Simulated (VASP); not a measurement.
# YF3 (Pnma) in VASP: a series of runs, part 2 of 2

VASP 6.6.1.

## Step 4: Single point, PBEsol (13.01 Å³/atom)

This run uses another cell than the first one, of 13.01 Å³/atom.

File INCAR:

```
ALGO = Normal
EDIFF = 1E-6
ENCUT = 520
GGA = PS
ISIF = 2
ISMEAR = 0
LASPH = True
LCHARG = True
LELF = True
LREAL = Auto
LVHAR = True
LWAVE = False
NBANDS = 78
NELM = 60
PREC = Accurate
SIGMA = 0.02
```

File KPOINTS:

```
k-points
0
Gamma
  4 4 6
```

File POSCAR:

```
YF3
1.0
    6.1550725001      0.0000000000      0.0000000000
    0.0000000000      6.8920440344      0.0000000000
    0.0000000000      0.0000000000      4.9069968833
Y F
4 12
Direct
    0.3638509775      0.2500000000      0.0343796420
    0.1361490225      0.7500000000      0.5343796420
    0.8638509775      0.2500000000      0.4656203580
    0.6361490225      0.7500000000      0.9656203580
    0.5445712633      0.2500000000      0.6486708497
    0.9554287367      0.7500000000      0.1486708497
    0.0445712633      0.2500000000      0.8513291503
    0.4554287367      0.7500000000      0.3513291503
    0.1570533139      0.0647970182      0.3402406708
    0.3429466861      0.9352029818      0.8402406708
    0.6570533139      0.4352029818      0.1597593292
    0.8429466861      0.5647970182      0.6597593292
    0.8429466861      0.9352029818      0.6597593292
    0.6570533139      0.0647970182      0.1597593292
    0.3429466861      0.5647970182      0.8402406708
    0.1570533139      0.4352029818      0.3402406708
```

Potentials or basis: VASP PAW PBE potentials, release 64 (Y_sv, F).

Command:

```sh
cat potpaw_PBE.64/Y_sv/POTCAR potpaw_PBE.64/F/POTCAR > POTCAR
mpirun -np 1 vasp_std > vasp.out
```

OUTCAR:

```text
EDIFF = 1E-6
   ENCUT = 520
   GGA = PS
   ISIF = 2
   ISMEAR = 0
   LASPH = True
   LREAL = Auto
   NELM = 60
   PREC = Accurate

 ion  position               nearest neighbor table
   1  0.364  0.250  0.034-   7 2.16   5 2.20  11 2.29  14 2.29   9 2.35  16 2.35  15 2.37  10 2.37
                             3 3.73   3 3.73   4 3.85   4 3.85   3 4.15   3 4.15
   2  0.136  0.750  0.534-   8 2.16   6 2.20  12 2.29  13 2.29  10 2.35  15 2.35   9 2.37  16 2.37
                             4 3.73   4 3.73   3 3.85   3 3.85   4 4.15   4 4.15
   3  0.864  0.250  0.466-   5 2.16   7 2.20   9 2.29  16 2.29  14 2.35  11 2.35  12 2.37  13 2.37
                             1 3.73   1 3.73   2 3.85   2 3.85   1 4.15   1 4.15
   4  0.636  0.750  0.966-   6 2.16   8 2.20  10 2.29  15 2.29  13 2.35  12 2.35  14 2.37  11 2.37
                             2 3.73   2 3.73   1 3.85   1 3.85   2 4.15   2 4.15
   5  0.545  0.250  0.649-   3 2.16   1 2.20
   6  0.955  0.750  0.149-   4 2.16   2 2.20
   7  0.045  0.250  0.851-   1 2.16   3 2.20
   8  0.455  0.750  0.351-   2 2.16   4 2.20
   9  0.157  0.065  0.340-   3 2.29   1 2.35   2 2.37
  10  0.343  0.935  0.840-   4 2.29   2 2.35   1 2.37
  11  0.657  0.435  0.160-   1 2.29   3 2.35   4 2.37
  12  0.843  0.565  0.660-   2 2.29   4 2.35   3 2.37
  13  0.843  0.935  0.660-   2 2.29   4 2.35   3 2.37
  14  0.657  0.065  0.160-   1 2.29   3 2.35   4 2.37
  15  0.343  0.565  0.840-   4 2.29   2 2.35   1 2.37
  16  0.157  0.435  0.340-   3 2.29   1 2.35   2 2.37

  LATTYP: Found a simple orthorhombic cell.
 ALAT       =     4.9069968833
 B/A-ratio  =     1.2543461197
 C/A-ratio  =     1.4045340151

  Lattice vectors:

 A1 = (   0.0000000000,   0.0000000000,   4.9069968833)
 A2 = (   6.1550725001,   0.0000000000,   0.0000000000)
 A3 = (   0.0000000000,   6.8920440344,   0.0000000000)

Analysis of symmetry for initial positions (statically):
=====================================================================
 Subroutine PRICEL returns:
 Original cell was already a primitive cell.

 Routine SETGRP: Setting up the symmetry group for a
 simple orthorhombic supercell.
[... 176 lines left out ...]
   AEXX    =    0.0000 exact exchange contribution
   IVDW    =     0    specifies the selected vdW correction
   LEPSILON=     F    determine dielectric tensor
   LRPA    =     F    only Hartree local field effects (RPA)
 non-spin polarized calculation
 Gauss-broadening in eV      SIGMA  =   0.02
  energy-cutoff  :      520.00
  volume of cell :      208.16
 maximum number of plane-waves:      5641
 NGX is ok and might be reduce to    48
   NGX = 23   NGY = 25   NGZ = 19

 number of electron     128.0000070 magnetization

 Free energy of the ion-electron system (eV)
  ---------------------------------------------------
  ext. energy  EPLUGINS =         0.00000000
  ---------------------------------------------------
  free energy    TOTEN  =      -117.10546229 eV

  energy without entropy =     -117.10546229  energy(sigma->0) =     -117.10546229

 E-fermi :  -0.9865     XC(G=0): -10.3371

 val. band max:       -1.1327083289   @ k =   0.0000   0.0000   0.5000
 cond. band min:       6.3298902952   @ k =   0.0000   0.0000   0.0000
 fundamental gap:      7.4625986241
 Fermi energy:        -0.9864546875

 k-point     1 :       0.0000    0.0000    0.0000
  band No.  band energies     occupation
      1     -39.8006      2.00000
      2     -39.7774      2.00000
      3     -39.7608      2.00000
      4     -39.7511      2.00000
      5     -22.3771      2.00000
      6     -22.2904      2.00000
[... 1885 lines left out ...]
     75       8.0340      0.00000
     76       8.0341      0.00000

 [... further k-points ...]

 [bands above 76 left out]

------------------------ aborting loop because EDIFF is reached ----------------------------------------

  FORCE on cell =-STRESS in cart. coord.  units (eV):
  Direction    XX          YY          ZZ          XY          YZ          ZX
  --------------------------------------------------------------------------------------
  -------------------------------------------------------------------------------------
  Total       -5.1090631     -5.2681848     -5.1999559      0.0000000      0.0000000      0.0000000
  in kB      -39.3237429    -40.5484802    -40.0233319      0.0000000      0.0000000      0.0000000
  external PRESSURE =     -39.9651850 kB  Pullay stress =       0.0000000 kB

 VOLUME and BASIS-vectors are now :
 -----------------------------------------------------------------------------
  energy-cutoff  :      520.00
  volume of cell :      208.16
      direct lattice vectors                 reciprocal lattice vectors
     6.155072500  0.000000000  0.000000000     0.162467623  0.000000000  0.000000000
     0.000000000  6.892044034  0.000000000     0.000000000  0.145094836  0.000000000
     0.000000000  0.000000000  4.906996883     0.000000000  0.000000000  0.203790633

 POSITION                                       TOTAL-FORCE (eV/Angst)
 -----------------------------------------------------------------------------------
      2.23953      1.72301      0.16870        -0.007368     -0.000000      0.010581
      0.83801      5.16903      2.62220         0.007368     -0.000000      0.010581
      5.31707      1.72301      2.28480        -0.007368     -0.000000     -0.010581
      3.91554      5.16903      4.73830         0.007368     -0.000000     -0.010581
      3.35188      1.72301      3.18303        -0.006517     -0.000000      0.001013
      5.88073      5.16903      0.72953         0.006517     -0.000000      0.001013
[... 8 lines left out ...]
      2.11086      3.89261      4.12306        -0.004288     -0.004698      0.000066
      0.96667      2.99944      1.66956         0.004288      0.004698      0.000066
 -----------------------------------------------------------------------------------
    total drift:                                0.000000     -0.000000      0.000000

  FREE ENERGIE OF THE ION-ELECTRON SYSTEM (eV)
  ---------------------------------------------------
  free  energy   TOTEN  =      -117.1054622860 eV

  energy  without entropy=     -117.1054622860  energy(sigma->0) =     -117.10546229
```

It took 8 min on 1 thread of Intel Xeon 6975P-C (Granite Rapids), shared host; peak memory 0.51 GiB.

What came out:

| Item | Value |
| --- | --- |
| Free energy | -117.1055 eV |
| Pressure | -4.0 GPa |
| Largest force | 0.013 eV/Å |
| Band gap on the k mesh | 7.46 eV (least direct gap 7.49 eV) |

Forces on the atoms (eV/Å):
```
Y   -0.007  0.000  0.011
Y    0.007  0.000  0.011
Y   -0.007  0.000 -0.011
Y    0.007  0.000 -0.011
F   -0.007  0.000  0.001
F    0.007  0.000  0.001
F   -0.007  0.000 -0.001
F    0.007  0.000 -0.001
F    0.004 -0.005  0.000
F   -0.004  0.005  0.000
F    0.004  0.005  0.000
F   -0.004 -0.005  0.000
F   -0.004  0.005  0.000
F    0.004 -0.005  0.000
F   -0.004 -0.005  0.000
F    0.004  0.005  0.000
```

Levels at points of the mesh, in eV from the valence-band top:
```csv
k point,band 62,band 63,band 64,band 65,band 66,band 67
"(0.00, 0.00, 0.00)",-0.22,-0.07,-0.03,7.46,7.81,7.96
"(0.50, 0.00, 0.00)",-0.22,-0.11,-0.11,7.74,7.74,8.01
"(0.00, 0.50, 0.00)",-0.31,-0.22,-0.22,7.73,7.73,8.10
"(0.50, 0.50, 0.00)",-0.29,-0.29,-0.29,7.84,7.84,7.84
"(0.00, 0.00, 0.50)",-0.38,0.00,0.00,7.61,7.61,8.12
"(0.50, 0.00, 0.50)",-0.29,-0.02,-0.02,7.73,7.73,8.04
"(0.00, 0.50, 0.50)",-0.39,-0.27,-0.27,7.71,7.71,8.09
"(0.50, 0.50, 0.50)",-0.31,-0.31,-0.31,7.90,7.90,7.90
```

Caveat: the cell stands under tension; the PAW data sets were made with another functional, which shifts forces and pressure a little. A k mesh can miss the band edges.

## Step 5: The runs side by side

```csv
cell,gap on the mesh (eV),pressure (GPa),largest force (eV/Å)
"a = 6.188, b = 6.577, c = 4.092 Å, 16 atoms, atomic positions A",8.51,20.9,0.01
"a = 6.237, b = 6.643, c = 4.156 Å, 16 atoms, atomic positions B",8.36,14.1,0.01
"a = 6.155, b = 6.892, c = 4.907 Å, 16 atoms, atomic positions C",7.46,-4.0,0.01
```

Alike in all rows: task single point; level PBEsol; potentials or basis VASP PAW PBE potentials, release 64 (Y_sv, F); no spin polarisation; k mesh 4 × 4 × 6; cutoff (eV) 520; smearing gaussian 0.02 eV.

Caveats: the PAW data sets were made with another functional, which shifts forces and pressure a little; the cell stands under pressure (at least some runs); the cell stands under tension (at least some runs).

Absolute energies hang on the potentials; compare differences alone.
